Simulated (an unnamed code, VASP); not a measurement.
# AlN: VASP beside the unnamed code, part 2 of 2

Wanted: the spread between two codes on one cell, functional and k mesh. The cell is taken from a series of runs on this material, whose earlier steps may have relaxed, scaled, displaced or heated it; both programs get it as it stands.

VASP 6.6.1 and the unnamed code.

So far: Set-up; VASP: zone-centre phonons, PBEsol.

## (3) the unnamed code: zone-centre phonons, PBEsol

Level of this step: the unnamed code beside VASP: Kohn-Sham DFT, plane waves, PBEsol (unnamed code).

The unnamed code runs on its default PAW (the set named soft_2) files.

The same cell, functional and mesh now go to the unnamed code, which takes its cutoff from its data sets.

Input file input.yaml:

```yaml
crystal:
  lattice:
    - [0.0, 2.183994, 2.183994]
    - [2.183994, 0.0, 2.183994]
    - [2.183994, 2.183994, 0.0]
  atoms:
    - { symbol: Al, position: [0.0, 0.0, 0.0] }
    - { symbol: "N", position: [0.25, 0.25, 0.25] }
kpoints:
  mp_grid: { grid: [10, 10, 10] }
hamiltonian:
  xc: pbesol
scf:
  occupations: { method: fixed }
output:
  eigenvalues: true
phonons:
  method: dfpt
  dielectric: true
  rigid_motions: translations
```

Started as:

```sh
> dft run input.yaml --threads 4 --pin off --max-ram 9216MiB --backend cpu --events-out ev --progress --plain --runs-dir out
```

Numbers of over 12 decimals in the logs are rounded to 6 here.

The log of the run:

```text
Engine: dft, aarch64-unknown-linux-gnu
Pseudopotentials: kind: paw
Pseudopotential: Al, paw, valence charge 3, recommended cutoff 420 eV (normal), Al.paw
Pseudopotential: N, paw, valence charge 5, recommended cutoff 420 eV (normal), N.paw
Functional definition: PBEsol
  exchange = pbesol_x
  correlation = pbesol_c
Crystal: 2 atoms, lattice volume = 20.835 Å³
Basis set: ecut = 420 eV, 411 PW (Γ), exchange–correlation on 48×48×48 points (8 copies of the dense FFT grid, shifted against one another)
Bands: 8, of which v1, the nominal top of the filled ones, is band 4 counted from 1 (3 counted from 0)
Symmetry: 24 space group operations
k-points: 171 of 1000 (irreducible under 4 space group operations, time reversal used)
Non-local potential: Al, projectors of the file, l = 0: 2, l = 1: 2, l = 2: 1
Non-local potential: N, projectors of the file, l = 0: 2, l = 1: 2, l = 2: 1
PAW form: soft (Blöchl's): semilocal exchange-correlation on the pseudo side does not see the compensation charge
PAW frozen core: Al, regenerated for the run's functional, and the local potential with it (the file was generated under x = pbe(κ = 0.804, μ = 0.219515), c = pbe(β = 0.066725))
PAW frozen core: N, regenerated for the run's functional, and the local potential with it (the file was generated under x = pbe(κ = 0.804, μ = 0.219515), c = pbe(β = 0.066725))
PAW one-centre angular grid: Al, 110 points (default); XC on 64 Gauss nodes
PAW one-centre angular grid: N, 110 points (default); XC on 64 Gauss nodes
Initial density: superposition of atomic densities (neutral atoms: chi_scale 0, normalization atom), corrected by the library's trained network
Initial wavefunctions: pseudopotential atomic-orbital guess
Functional: x = pbesol(κ = 0.804, μ = 0.123457), c = pbesol(β = 0.046)
SCF iter   1: F=—  HF=-905.919527 eV  |F-HF|=—  |Δ(HF+E_count)|=         —  Δρ=9.94e-3  dr2=2.20e-2  ethr=1.77e-3  ⟨swp⟩=4.7  Hψ=9060  notcnv=0  defer=39
preconditioner: auto → none  [insulator: Δε(μ)=3.050 eV  Ē_g=15.238 eV  n_scr=0 (ndim 8)  ℏωp=23.0 eV  f_vac=0.000  ε∞_Penn≈3.3]
SCF iter   2: F=—  HF=-905.914056 eV  |F-HF|=—  |Δ(HF+E_count)|=   5.47e-3  Δρ=4.24e-3  dr2=2.90e-3  ethr=2.75e-4  ⟨swp⟩=2.7  Hψ=3419  notcnv=0  defer=338
SCF iter   3: F=—  HF=-905.913158 eV  |F-HF|=—  |Δ(HF+E_count)|=   8.98e-4  Δρ=6.20e-4  dr2=4.29e-5  ethr=3.62e-5  ⟨swp⟩=2.5  Hψ=2231  notcnv=0  defer=321
SCF iter   4: F=—  HF=-905.913158 eV  |F-HF|=—  |Δ(HF+E_count)|=   4.31e-7  Δρ=5.08e-5  dr2=1.76e-7  ethr=5.36e-7  ⟨swp⟩=2.0  Hψ=1871  notcnv=0  defer=5
SCF iter   5: F=—  HF=-905.913159 eV  |F-HF|=—  |Δ(HF+E_count)|=   7.90e-7  Δρ=4.82e-6  dr2=1.63e-9  ethr=2.20e-9  ⟨swp⟩=2.2  Hψ=2005  notcnv=0
SCF iter   6: F=-905.913159 eV  HF=-905.913159 eV  |F-HF|=1.60e-11  |Δ(HF+E_count)|=   1.59e-9  Δρ=4.37e-7  dr2=1.41e-11  ethr=1.25e-12  ⟨swp⟩=6.3  Hψ=7310  notcnv=0
SCF 1 converged in 6 iterations: F = -905.913159 eV  dr2 = 1.41e-11
  greatest PAW one-centre occupation: 0.786 electrons in one spin orbital (limit 2), on the N atom at site 1 (counted from 0), in its partial waves of l = 0
NSCF: frozen V_eff on 2 k-points
DFPT response loops at Γ: preconditioner auto → none (the input reference at scf.mixing.eps_inf says where Resta's filter doesn't serve); β = 0.50; Broyden in place of MSR1
── the response to a field inside a basis, on 10×10×10 k-points: an SCF that follows is theirs, and a resumed run solves both again ──
Bands: 5, of which v1, the nominal top of the filled ones, is band 4 counted from 1 (3 counted from 0)
k-points: 110 of 1000 (irreducible under 6 space group operations, time reversal used)
Initial density: handed on by an earlier stage of this run
Initial wavefunctions: pseudopotential atomic-orbital guess (no wavefunctions were taken with the density)
Eigensolver: Dense (110 Hₖ)
SCF iter   1: F=—  HF=-905.916213 eV  |F-HF|=—  |Δ(HF+E_count)|=         —  Δρ=5.17e-4  dr2=7.38e-6  ethr=1.00e-1
preconditioner: auto → none  [insulator: Δε(μ)=3.367 eV  Ē_g=11.307 eV  n_scr=0 (ndim 8)  ℏωp=23.0 eV  f_vac=0.000  ε∞_Penn≈5.1]
SCF iter   2: F=—  HF=-905.916221 eV  |F-HF|=—  |Δ(HF+E_count)|=   7.44e-6  Δρ=2.49e-4  dr2=2.09e-6  ethr=9.22e-8
SCF iter   3: F=—  HF=-905.916223 eV  |F-HF|=—  |Δ(HF+E_count)|=   2.95e-6  Δρ=9.00e-5  dr2=8.70e-7  ethr=2.61e-8
SCF iter   4: F=-905.916223 eV  HF=-905.916223 eV  |F-HF|=2.21e-9  |Δ(HF+E_count)|=   5.57e-8  Δρ=7.59e-6  dr2=3.36e-9  ethr=1.09e-8
SCF 1 converged in 4 iterations: F = -905.916223 eV  dr2 = 3.36e-9
DFPT response loops at Γ: mixed as the last ones told, above
SCF converged after 6 iterations
Free energy (F): -905.913159 eV
Harris-Foulkes:  -905.913159 eV  (|F-HF|=1.60e-11)
Internal energy: -905.913159 eV  (E = F + TS)
E sigma→0 (E₀):  -905.913159 eV
Fermi energy:    6.872396 eV
--- Per-component energies (eV) ---
  E_band       = 14.537967
  E_kinetic    = 158.830327
  E_local      = -221.667549  (includes V_loc(G=0)·N_el)
  E_nonlocal   = 55.748073
  E_hartree    = 76.214399
  E_xc         = -100.694963
  E_vxc        = -107.463490  (∫ρ·V_xc dr)
  E_paw        = -577.787283  (= ΣΔE_a)
  E_vpaw       = -23.338266  (= ΣTr[D̂ρ^β])
  E_aug_tail   = 0.000094  (compensation charges beyond the density's cutoff)
  E_ewald      = -296.603495
  E_core_change = 0.047238  (= ΣΔE_core)
  E_smearing   = -0.000000  (= −TS)
  E_closure    = 0.000000  (closes the sum)
  Σ components = -905.913159   (vs F -905.913159, Δ=0.00e0)
--- Band table (eV; the first three rows and the last of 171) ---
  k-point 0: bands = ["-8.0770", "6.8724", "6.8724", "6.8724", "10.9893", "19.3407", "19.3407", "19.3407"]
  k-point 1: bands = ["-7.9291", "6.0519", "6.8206", "6.8206", "11.6555", "18.9510", "19.4739", "19.4739"]
  k-point 2: bands = ["-7.5078", "4.4357", "6.6912", "6.6912", "12.7783", "18.1482", "19.3945", "19.3945"]
  k-point 170: bands = ["-5.3710", "2.6737", "3.5062", "4.6980", "12.9684", "17.4895", "18.7024", "19.6441"]
--- Phonons (Γ-DFPT): 2 representative perturbations + reference, on 171 of 1000 k-points (Σ response iterations 5) ---
  k mesh reduced under 4 symmetry operations, with k and −k counted as one. Each operation leaves every solved perturbation unchanged. A smaller set is not considered because the run solves the response to a homogeneous field
  ASR residual: 1.685e-4 → 0.000e0 eV/Å²; symmetrization residual: 2.611e-7 eV/Å²
  ASR residual per site (eV/Å²): 6.36e-5 1.69e-4
  Γ frequencies (cm⁻¹): 0.00 0.00 0.00 654.69 654.69 654.69
  ε∞ (high-frequency dielectric tensor):
        4.633359     0.000000    -0.000000
        0.000000     4.633359     0.000000
       -0.000000     0.000000     4.633359
  ε⁰ (static dielectric tensor: ions relaxed, cell fixed):
        8.509752     0.000000    -0.000000
        0.000000     8.509752     0.000000
       -0.000000     0.000000     8.509752
  ε⁰ − ε∞ (ionic part):
        3.876394     0.000000    -0.000000
        0.000000     3.876394     0.000000
       -0.000000     0.000000     3.876394
  softest optical mode at Γ: 654.69 cm⁻¹; the repairs (sum rule, projections) moved no ω² at Γ by more than (1.82 cm⁻¹)²
  Born effective charges Z* (e; rows j = field, columns β = displacement):
    site 0:
         2.54688    0.00000   -0.00000
        -0.00000    2.54688    0.00000
        -0.00000    0.00000    2.54688
    site 1:
        -2.54688   -0.00000    0.00000
         0.00000   -2.54688   -0.00000
         0.00000   -0.00000   -2.54688
  Z* charge neutrality: 1.038e-3 e pre-enforcement
  solved inside a basis spanned on kpoints, on 10×10×10 k-points, its susceptibility summed on 14×14×14: ε∞ is read to err by 1.2e-2, Z* by 9.1e-3 e (field_mesh: kpoints solves on kpoints); Z* is corrected for what the basis lacks
  optical modes at Γ without the LO–TO term, one row a degenerate level:
      ω (cm⁻¹)  modes    IR ((D/Å)²/amu)
        654.69      3            48.6912
  optical modes at Γ + LO–TO along q̂ = [1.0000, 0.0000, 0.0000]:
      ω (cm⁻¹)  modes    IR ((D/Å)²/amu)
        654.69      2            32.4608
        887.26      1            16.2304
  optical modes at Γ + LO–TO along q̂ = [0.0000, 1.0000, 0.0000]:
      ω (cm⁻¹)  modes    IR ((D/Å)²/amu)
        654.69      2            32.4608
        887.26      1            16.2304
  optical modes at Γ + LO–TO along q̂ = [0.0000, 0.0000, 1.0000]:
      ω (cm⁻¹)  modes    IR ((D/Å)²/amu)
        654.69      2            32.4608
        887.26      1            16.2304
```

The job ended after 7.5 s (4 threads of Arm Neoverse V1, shared host; peak memory 0.43 GiB).

## (4) Comparison

Known differences besides the potentials themselves: fixed occupations in the unnamed code, narrow Gaussian smearing in VASP; VASP's response is taken on the typed mesh, the unnamed code refines its own for the field response alone; the cutoff is 420 eV in the unnamed code and 600 eV in VASP; the unnamed code makes its cores anew for this functional, VASP keeps those of its PBE data sets. Total energies have different zeros and are not compared.

Both answers:

| quantity | unnamed code | VASP | difference |
| --- | --- | --- | --- |
| ε∞ xx | 4.63 | 4.63 | +0.10 % |
| ε∞ yy | 4.63 | 4.63 | +0.10 % |
| ε∞ zz | 4.63 | 4.63 | +0.10 % |
| Born charge of Al1 (mean of the diagonal) (e) | 2.55 | 2.53 | +0.01 |
| Born charge of N2 (mean of the diagonal) (e) | -2.55 | -2.53 | -0.01 |
| optical mode 1 to 3 (cm⁻¹) | 654.7 | 658.0 | -0.51 % |

Modes are paired by rising frequency, not by their patterns, so a pair may set unlike modes beside each other; they are those without the splitting of longitudinal modes.

## (5) Outcome

```json
{"r.m.s. difference of the optical zone-centre modes, each program's sorted by frequency (zone-centre phonons, PBEsol)": "3.4 cm⁻¹", "difference in optical mode 1 to 3 (zone-centre phonons, PBEsol)": "-0.5 %"}
```

What this shows: The r.m.s. difference of the optical zone-centre modes, each program's sorted by frequency is 3.4 cm⁻¹ (zone-centre phonons, PBEsol). Among the rows given in per cent, the largest difference of the zone-centre phonons, PBEsol pair is in optical mode 1 to 3, -0.5 %. Such differences can come from data sets, numerical settings and the points named under the comparisons, not from the functional's error against experiment.

[Lines on the potential files, build, host, timing and source positions are cut from VASP's logs without a mark.]

[Logs are printed without paths, hosts, clocks, repeated set-up lines and the standing remarks that a program may print on its own settings, such as how far it seeks lower states.]

[Hosts, paths, dates, database ids (printed as entryN), source tags and the programs' standing remarks are cut or masked in the printed files.]

[VASP runs that did not converge can be left out without a line of their own.]
